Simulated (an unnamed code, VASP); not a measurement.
## Ti4O5 (amorphous TiO1.25) in two plane-wave programs

One calculation is typed for both programs; each brings its own data sets. How far apart do they land? Of the first pair: The structure shown is the start of the unnamed-code relaxation below; VASP solves that cell, so the two are compared at the walk's first step.

Main program and level: unnamed code; plane waves, with VASP 6.6.1 beside it; PBE.

## Step 1: The structure

The cell holds 54 atoms: 24 Ti and 30 O. Its edges and angles: a = 8.536 Å, b = 8.536 Å, c = 8.536 Å, α = 90.0°, β = 90.0°, γ = 90.0°. 54 atoms (24 Ti, 30 O) packed at random and pushed apart as soft spheres at 4.35 g/cm^3; MD (Langevin at fixed volume unless said) with the MACE-MP-0b2 small potential (Batatia et al., arXiv:2401.00096), steps of 2 fs: 0.7 ps at 3200 K, 3200 to 1920 K in 0.7 ps, 1920 to 300 K in 2 ps; then atoms relaxed.

## Step 2: unnamed code: relaxation, PBE

The unnamed code runs on its default PAW (the set named soft_2) files.

The two programs are compared at the cell with which this relaxation starts, whose forces are those of its first step.

Contents of input.yaml:

```yaml
crystal:
  lattice:
    - [8.53638, 0.0, 0.0]
    - [0.0, 8.53638, 0.0]
    - [0.0, 0.0, 8.53638]
  atoms:
    - { symbol: Ti, position: [0.59546, 0.3827, 0.47226] }
    - { symbol: Ti, position: [0.08275, 0.98672, 0.55032] }
    - { symbol: Ti, position: [0.6109, 0.88105, 0.91599] }
    - { symbol: Ti, position: [0.2544, 0.71006, 0.47945] }
    - { symbol: Ti, position: [0.05318, 0.23154, 0.27132] }
    - { symbol: Ti, position: [0.2588, 0.05262, 0.85644] }
    - { symbol: Ti, position: [0.80166, 0.13859, 0.44121] }
    - { symbol: Ti, position: [0.51211, 0.0466, 0.58487] }
    - { symbol: Ti, position: [0.43084, 0.10107, 0.14204] }
    - { symbol: Ti, position: [0.85662, 0.87936, 0.12095] }
    - { symbol: Ti, position: [0.75098, 0.54082, 0.89101] }
    - { symbol: Ti, position: [0.95318, 0.42833, 0.59955] }
    - { symbol: Ti, position: [0.28673, 0.30775, 0.57454] }
    - { symbol: Ti, position: [0.11184, 0.45603, 0.89415] }
    - { symbol: Ti, position: [0.93222, 0.83047, 0.78968] }
    - { symbol: Ti, position: [0.58904, 0.66801, 0.15799] }
    - { symbol: Ti, position: [0.50038, 0.28072, 0.84007] }
    - { symbol: Ti, position: [0.91531, 0.50234, 0.28491] }
    - { symbol: Ti, position: [0.22578, 0.82139, 0.15185] }
    - { symbol: Ti, position: [0.69278, 0.27629, 0.16749] }
    - { symbol: Ti, position: [0.43179, 0.64423, 0.81843] }
    - { symbol: Ti, position: [0.30112, 0.46022, 0.19114] }
    - { symbol: Ti, position: [0.68715, 0.76511, 0.51746] }
    - { symbol: Ti, position: [0.79559, 0.14295, 0.83523] }
    - { symbol: O, position: [0.95842, 0.60053, 0.79226] }
    - { symbol: O, position: [0.45922, 0.45503, 0.66465] }
    - { symbol: O, position: [0.75584, 0.49234, 0.11258] }
    - { symbol: O, position: [0.47329, 0.54103, 0.32942] }
    - { symbol: O, position: [0.85731, 0.91256, 0.54959] }
    - { symbol: O, position: [0.45866, 0.86246, 0.144] }
    - { symbol: O, position: [0.6265, 0.11483, 0.99588] }
    - { symbol: O, position: [0.77439, 0.54229, 0.49882] }
    - { symbol: O, position: [0.21394, 0.06303, 0.08535] }
    - { symbol: O, position: [0.24933, 0.29132, 0.81925] }
    - { symbol: O, position: [0.86493, 0.08951, 0.21003] }
    - { symbol: O, position: [0.02558, 0.21815, 0.51536] }
    - { symbol: O, position: [0.46367, 0.80703, 0.51221] }
    - { symbol: O, position: [0.7624, 0.75261, 0.28357] }
    - { symbol: O, position: [0.16405, 0.50311, 0.56714] }
    - { symbol: O, position: [0.03828, 0.81556, 0.01688] }
    - { symbol: O, position: [0.28391, 0.59379, 0.98205] }
    - { symbol: O, position: [0.02579, 0.04268, 0.79098] }
    - { symbol: O, position: [0.45965, 0.32792, 0.0763] }
    - { symbol: O, position: [0.38515, 0.86865, 0.82428] }
    - { symbol: O, position: [0.16044, 0.62727, 0.27922] }
    - { symbol: O, position: [0.28751, 0.0763, 0.60059] }
    - { symbol: O, position: [0.13441, 0.78947, 0.6473] }
    - { symbol: O, position: [0.0735, 0.39096, 0.10644] }
    - { symbol: O, position: [0.57663, 0.1593, 0.35678] }
    - { symbol: O, position: [0.17254, 0.90953, 0.35736] }
    - { symbol: O, position: [0.90875, 0.33973, 0.81763] }
    - { symbol: O, position: [0.66873, 0.71433, 0.74853] }
    - { symbol: O, position: [0.27193, 0.27799, 0.33317] }
    - { symbol: O, position: [0.67849, 0.20871, 0.6441] }
kpoints:
  mp_grid: { grid: [1, 1, 1] }
hamiltonian:
  xc: pbe
scf:
  occupations: { method: fermi_dirac, width: 0.1 }
output:
  forces: true
relax:
  f_tol: 0.04
  max_steps: 250
  cell: {}
```

Run with:

```sh
> dft run input.yaml --threads 4 --pin off --max-ram 8192MiB --backend cpu --events-out ev --progress --plain --runs-dir out
```

Numbers of over 12 decimals in the logs are rounded to 6 here.

Output:

```text
Engine: dft, aarch64-unknown-linux-gnu
Pseudopotentials: kind: paw
Pseudopotential: Ti, paw, valence charge 12, recommended cutoff 420 eV (normal), Ti.paw
Pseudopotential: O, paw, valence charge 6, recommended cutoff 420 eV (normal), O.paw
Functional definition: PBE
  parameter kappa = 0.804
  parameter beta = 0.066725
  exchange = pbe_x(kappa = kappa, mu = beta*pi^2/3)
  correlation = pbe_c(beta = beta)
Crystal: 54 atoms, lattice volume = 622.044 Å³
Basis set: ecut = 420 eV, 12149 PW (Γ), exchange–correlation on 120×120×120 points (8 copies of the dense FFT grid, shifted against one another)
Bands: 288, of which v1, the nominal top of the filled ones, is band 234 counted from 1 (233 counted from 0)
Symmetry: 1 space group operations
Space group: P1 (ITA 1), of the structure as read, at distance tolerance 8.5e-5 Å
k-points: 1
Non-local potential: Ti, projectors of the file, l = 0: 3, l = 1: 2, l = 2: 3, l = 3: 1
Non-local potential: O, projectors of the file, l = 0: 2, l = 1: 2, l = 2: 1
PAW form: soft (Blöchl's): semilocal exchange-correlation on the pseudo side does not see the compensation charge
PAW one-centre angular grid: Ti, 590 points (default); XC on 64 Gauss nodes
PAW one-centre angular grid: O, 110 points (default); XC on 64 Gauss nodes
Initial density: superposition of atomic densities (neutral atoms: chi_scale 0, normalization atom), corrected by the library's trained network
Initial wavefunctions: pseudopotential atomic-orbital guess
Functional: x = pbe(κ = 0.804, μ = 0.219515), c = pbe(β = 0.066725)
SCF iter   1: F=—  HF=-77074.410677 eV  |F-HF|=—  |Δ(HF+E_count)|=         —  Δρ=1.47e-2  dr2=2.71e0  ethr=1.77e-3  ⟨swp⟩=4.0  Hψ=1076  notcnv=0
preconditioner: auto → LDOS  [metal: Δε(μ)=0.039 eV  Ē_g=9.165 eV  σ=0.100 eV  W_gap=0.10  n_scr=178 (ndim 8)  ℏωp=24.7 eV  f_vac=0.019  D(μ)=30.05/eV (n_scr^D=256)  β→1.0]
SCF iter   2: F=—  HF=-77074.281044 eV  |F-HF|=—  |Δ(HF+E_count)|=   1.30e-1  Δρ=7.33e-3  dr2=4.09e-1  ethr=5.79e-4  ⟨swp⟩=2.0  Hψ=404  notcnv=0
SCF iter   3: F=—  HF=-77074.231431 eV  |F-HF|=—  |Δ(HF+E_count)|=   4.96e-2  Δρ=2.63e-3  dr2=5.40e-2  ethr=8.74e-5  ⟨swp⟩=2.0  Hψ=492  notcnv=0
SCF iter   4: F=—  HF=-77074.225073 eV  |F-HF|=—  |Δ(HF+E_count)|=   6.36e-3  Δρ=7.42e-4  dr2=5.37e-3  ethr=1.15e-5  ⟨swp⟩=2.0  Hψ=416  notcnv=0
SCF iter   5: F=—  HF=-77074.224829 eV  |F-HF|=—  |Δ(HF+E_count)|=   2.45e-4  Δρ=2.34e-4  dr2=4.40e-4  ethr=1.15e-6  ⟨swp⟩=2.0  Hψ=395  notcnv=0
SCF iter   6: F=—  HF=-77074.224839 eV  |F-HF|=—  |Δ(HF+E_count)|=   1.06e-5  Δρ=8.24e-5  dr2=5.70e-5  ethr=9.40e-8  ⟨swp⟩=2.0  Hψ=421  notcnv=0
SCF iter   7: F=—  HF=-77074.224960 eV  |F-HF|=—  |Δ(HF+E_count)|=   1.21e-4  Δρ=2.70e-5  dr2=5.56e-6  ethr=1.22e-8  ⟨swp⟩=2.0  Hψ=483  notcnv=0
SCF iter   8: F=—  HF=-77074.224960 eV  |F-HF|=—  |Δ(HF+E_count)|=   2.41e-7  Δρ=1.06e-5  dr2=8.28e-7  ethr=1.19e-9  ⟨swp⟩=2.0  Hψ=421  notcnv=0
SCF iter   9: F=—  HF=-77074.224960 eV  |F-HF|=—  |Δ(HF+E_count)|=   1.90e-8  Δρ=3.91e-6  dr2=1.11e-7  ethr=1.77e-10  ⟨swp⟩=2.0  Hψ=443  notcnv=0
SCF iter  10: F=-77074.224960 eV  HF=-77074.224960 eV  |F-HF|=9.74e-9  |Δ(HF+E_count)|=   5.31e-9  Δρ=1.39e-6  dr2=1.43e-8  ethr=2.14e-11  ⟨swp⟩=4.0  Hψ=697  notcnv=0
SCF 1 converged in 10 iterations: F = -77074.224960 eV  dr2 = 1.43e-8
  greatest PAW one-centre occupation: 0.999 electrons in one spin orbital (limit 2), on the Ti atom at site 1 (counted from 0), in its partial waves of l = 0
relax step   1: F+E_penalty+E_count = -77074.22496039 eV  Δ(F+E_penalty+E_count) = +0.000e0 eV  max|allowed force component| = 1.070e0 eV/Å  Δτ_max = 0.0000 Å  P = -3.670 GPa  Ω = 622.044 Å³  (10 SCF iters, dr2 threshold 1.00e-7 eV, accepted)
Crystal: 54 atoms, lattice volume = 613.391 Å³
Basis set: ecut = 420 eV, 11975 PW (Γ), exchange–correlation on 120×120×120 points (8 copies of the dense FFT grid, shifted against one another)
Initial density: handed on by an earlier stage of this run
Initial wavefunctions: those handed on with the density
iter 1 solved again at ethr=1.08e-3 eV; its pass at ethr=3.10e-3 eV (dr2=5.07e0 eV) is discarded
SCF iter   1: F=—  HF=-77076.038408 eV  |F-HF|=—  |Δ(HF+E_count)|=         —  Δρ=1.93e-2  dr2=5.07e0  ethr=1.08e-3  ⟨swp⟩=1.0  Hψ=1640  notcnv=0
preconditioner: auto → LDOS  [metal: Δε(μ)=0.097 eV  Ē_g=9.273 eV  σ=0.100 eV  W_gap=0.23  n_scr=178 (ndim 8)  ℏωp=24.9 eV  f_vac=0.016  D(μ)=31.15/eV (n_scr^D=270)  β→1.0]
SCF iter   2: F=—  HF=-77075.748897 eV  |F-HF|=—  |Δ(HF+E_count)|=   2.90e-1  Δρ=9.37e-3  dr2=8.41e-1  ethr=1.08e-3  ⟨swp⟩=6.0  Hψ=469  notcnv=0
SCF iter   3: F=—  HF=-77075.613442 eV  |F-HF|=—  |Δ(HF+E_count)|=   1.35e-1  Δρ=3.18e-3  dr2=1.08e-1  ethr=1.80e-4  ⟨swp⟩=2.0  Hψ=532  notcnv=0
SCF iter   4: F=—  HF=-77075.601771 eV  |F-HF|=—  |Δ(HF+E_count)|=   1.17e-2  Δρ=1.07e-3  dr2=1.29e-2  ethr=2.30e-5  ⟨swp⟩=2.0  Hψ=430  notcnv=0
[...]
SCF converged after 6 iterations
Free energy (F): -77078.156411 eV
Harris-Foulkes:  -77078.156411 eV  (|F-HF|=2.04e-10)
Internal energy: -77077.276229 eV  (E = F + TS)
E sigma→0 (E₀):  -77077.716320 eV
Entropy (-TS):   -0.880182 eV (-16.300 meV/atom)
Fermi energy:    13.263121 eV
--- Per-component energies (eV) ---
  E_band       = -3743.892361
  E_kinetic    = 11832.489583
  E_local      = -29491.430240  (includes V_loc(G=0)·N_el)
  E_nonlocal   = 1606.350706
  E_hartree    = 11619.710091
  E_xc         = -4573.956981
  E_vxc        = -5781.268610  (∫ρ·V_xc dr)
  E_paw        = -29872.678774  (= ΣΔE_a)
  E_vpaw       = -5149.530624  (= ΣTr[D̂ρ^β])
  E_aug_tail   = 0.076604  (compensation charges beyond the density's cutoff)
  E_ewald      = -38197.837219
  E_smearing   = -0.880182  (= −TS)
  E_closure    = 0.000000  (closes the sum)
  Σ components = -77078.156411   (vs F -77078.156411, Δ=0.00e0)
--- Forces (eV/Å), atoms counted from 1 ---
  atom   1  Ti    -0.00041052    -0.00084094     0.00071989
  atom   2  Ti     0.00872785     0.00640217     0.00049218
  atom   3  Ti    -0.00280862     0.00729432    -0.00040812
  atom   4  Ti    -0.00053786    -0.01230353    -0.01532067
  atom   5  Ti    -0.00615720    -0.00815152     0.00194150
  atom   6  Ti    -0.01004558    -0.00008312    -0.00681515
  atom   7  Ti    -0.00137409    -0.00077993    -0.00469551
  atom   8  Ti     0.00061944    -0.01273123    -0.00866045
  atom   9  Ti     0.00651161    -0.00337965     0.01115127
  atom  10  Ti     0.00546979    -0.01278265     0.00209702
  atom  11  Ti    -0.01582310     0.00774184    -0.01231890
  atom  12  Ti     0.01216907     0.00175963     0.00521777
  atom  13  Ti    -0.00981841    -0.00381505    -0.01440071
  atom  14  Ti    -0.00342413     0.00108295    -0.00332365
  atom  15  Ti    -0.00700797     0.00129918    -0.01909833
  atom  16  Ti     0.00395628     0.00165380    -0.00458327
  atom  17  Ti    -0.00282942    -0.00137847    -0.02366481
  atom  18  Ti     0.00204948     0.00784812    -0.00399189
  atom  19  Ti     0.00924597    -0.00693966    -0.00745266
  atom  20  Ti     0.01476938     0.00548510    -0.00256554
  atom  21  Ti     0.00634551     0.00224438    -0.00743787
  atom  22  Ti    -0.02451372     0.01238310     0.01334679
  atom  23  Ti    -0.00015878    -0.01027782     0.01067087
  atom  24  Ti     0.01056647     0.00249615     0.00323178
[...]
atom  47  O      0.00671701    -0.00384409     0.00029591
  atom  48  O      0.00060763     0.01003189     0.00721601
  atom  49  O     -0.00444571    -0.00665481    -0.00365570
  atom  50  O      0.00091599     0.00634777     0.00778640
  atom  51  O     -0.00710506     0.00988303    -0.00248392
  atom  52  O      0.01016763    -0.01124895     0.00609548
  atom  53  O      0.01546856     0.00840780     0.00373114
  atom  54  O      0.00351666     0.01156921    -0.00056040
  max |Σ_I F_I| component: 7.93e-6 eV/Å
--- Stress (GPa, compression-positive) ---
        0.031976      -0.002044      -0.005423
       -0.002044       0.013716      -0.008667
       -0.005423      -0.008667       0.023140
  P = ⅓ Tr σ = 0.0229 GPa (0.229 kbar)
--- Relaxed structure (31 steps of the walk, 25 accepted, 2 SCFs on fresh bases) ---
  F+E_penalty+E_count = -77078.15641124 eV   max|allowed force component| = 2.451e-2 eV/Å   (the final SCF, on the basis selected at the relaxed cell)
  cell:  # Å, volume = 593.4687 Å³
    - [8.593284, 0.333850, 0.281677]
    - [0.333850, 8.553853, -0.041809]
    - [0.281677, -0.041809, 8.095600]
  atoms:
    - { symbol: Ti, position: [0.585719, 0.352945, 0.479965] }
    - { symbol: Ti, position: [0.104413, 0.990285, 0.552930] }
    - { symbol: Ti, position: [0.634380, 0.874455, 0.933512] }
    - { symbol: Ti, position: [0.265094, 0.695459, 0.452725] }
    - { symbol: Ti, position: [0.048111, 0.220859, 0.244804] }
    - { symbol: Ti, position: [0.256553, 0.082767, 0.845405] }
    - { symbol: Ti, position: [0.792251, 0.083996, 0.453004] }
    - { symbol: Ti, position: [0.513007, 0.033141, 0.608376] }
    - { symbol: Ti, position: [0.423047, 0.122385, 0.175423] }
    - { symbol: Ti, position: [0.871017, 0.860218, 0.139402] }
    - { symbol: Ti, position: [0.764597, 0.523832, 0.910662] }
    - { symbol: Ti, position: [0.951883, 0.427610, 0.570866] }
    - { symbol: Ti, position: [0.299674, 0.321942, 0.560376] }
    - { symbol: Ti, position: [0.093108, 0.491024, 0.870052] }
    - { symbol: Ti, position: [0.953096, 0.841100, 0.798789] }
    - { symbol: Ti, position: [0.554818, 0.693821, 0.267534] }
    - { symbol: Ti, position: [0.499286, 0.292489, 0.829512] }
    - { symbol: Ti, position: [0.907051, 0.520594, 0.233340] }
    - { symbol: Ti, position: [0.242869, 0.804934, 0.140499] }
    - { symbol: Ti, position: [0.691344, 0.267553, 0.150650] }
    - { symbol: Ti, position: [0.389351, 0.688034, 0.753610] }
    - { symbol: Ti, position: [0.288447, 0.475325, 0.170791] }
    - { symbol: Ti, position: [0.734174, 0.744588, 0.578048] }
    - { symbol: Ti, position: [0.814552, 0.157242, 0.858336] }
    - { symbol: O, position: [0.911617, 0.625033, 0.734902] }
    - { symbol: O, position: [0.458439, 0.466952, 0.670752] }
    - { symbol: O, position: [0.689111, 0.503974, 0.145499] }
    - { symbol: O, position: [0.432959, 0.516307, 0.358808] }
    - { symbol: O, position: [0.904346, 0.894069, 0.554408] }
    - { symbol: O, position: [0.464544, 0.869346, 0.141436] }
    - { symbol: O, position: [0.615199, 0.102741, 0.989046] }
    - { symbol: O, position: [0.760324, 0.502918, 0.490418] }
    - { symbol: O, position: [0.220572, 0.074109, 0.079898] }
    - { symbol: O, position: [0.249438, 0.304945, 0.816702] }
    - { symbol: O, position: [0.867850, 0.080425, 0.204276] }
    - { symbol: O, position: [-0.00490752, 0.198227, 0.484015] }
    - { symbol: O, position: [0.497935, 0.780134, 0.509475] }
    - { symbol: O, position: [0.777336, 0.747142, 0.318478] }
    - { symbol: O, position: [0.153323, 0.509599, 0.575726] }
    - { symbol: O, position: [0.053638, 0.807786, 0.00457657] }
    - { symbol: O, position: [0.289894, 0.610113, 0.955057] }
    - { symbol: O, position: [0.028725, 0.059949, 0.793794] }
    - { symbol: O, position: [0.451030, 0.330622, 0.069805] }
    - { symbol: O, position: [0.425378, 0.916850, 0.813684] }
    - { symbol: O, position: [0.128019, 0.630146, 0.272608] }
    - { symbol: O, position: [0.290520, 0.093140, 0.582615] }
    - { symbol: O, position: [0.195653, 0.799189, 0.671306] }
    - { symbol: O, position: [0.082437, 0.398498, 0.092354] }
    - { symbol: O, position: [0.580582, 0.133401, 0.360277] }
    - { symbol: O, position: [0.186293, 0.905948, 0.347125] }
    - { symbol: O, position: [0.918832, 0.353549, 0.802454] }
    - { symbol: O, position: [0.615965, 0.674199, 0.809511] }
    - { symbol: O, position: [0.265802, 0.273958, 0.320781] }
    - { symbol: O, position: [0.675155, 0.193123, 0.661676] }
```

It took 2.8 min on 4 threads of Arm Neoverse V2, shared host; peak memory 0.85 GiB.

(Part 1 of 2 ends here.)

[Lines on the potential files, build, host, timing and source positions are cut from VASP's logs without a mark.]

[Logs are printed without paths, hosts, clocks, repeated set-up lines and the standing remarks that a program may print on its own settings, such as how far it seeks lower states.]

[Hosts, paths, dates, database ids (printed as entryN), source tags and the programs' standing remarks are cut or masked in the printed files.]

[VASP runs that did not converge can be left out without a line of their own.]
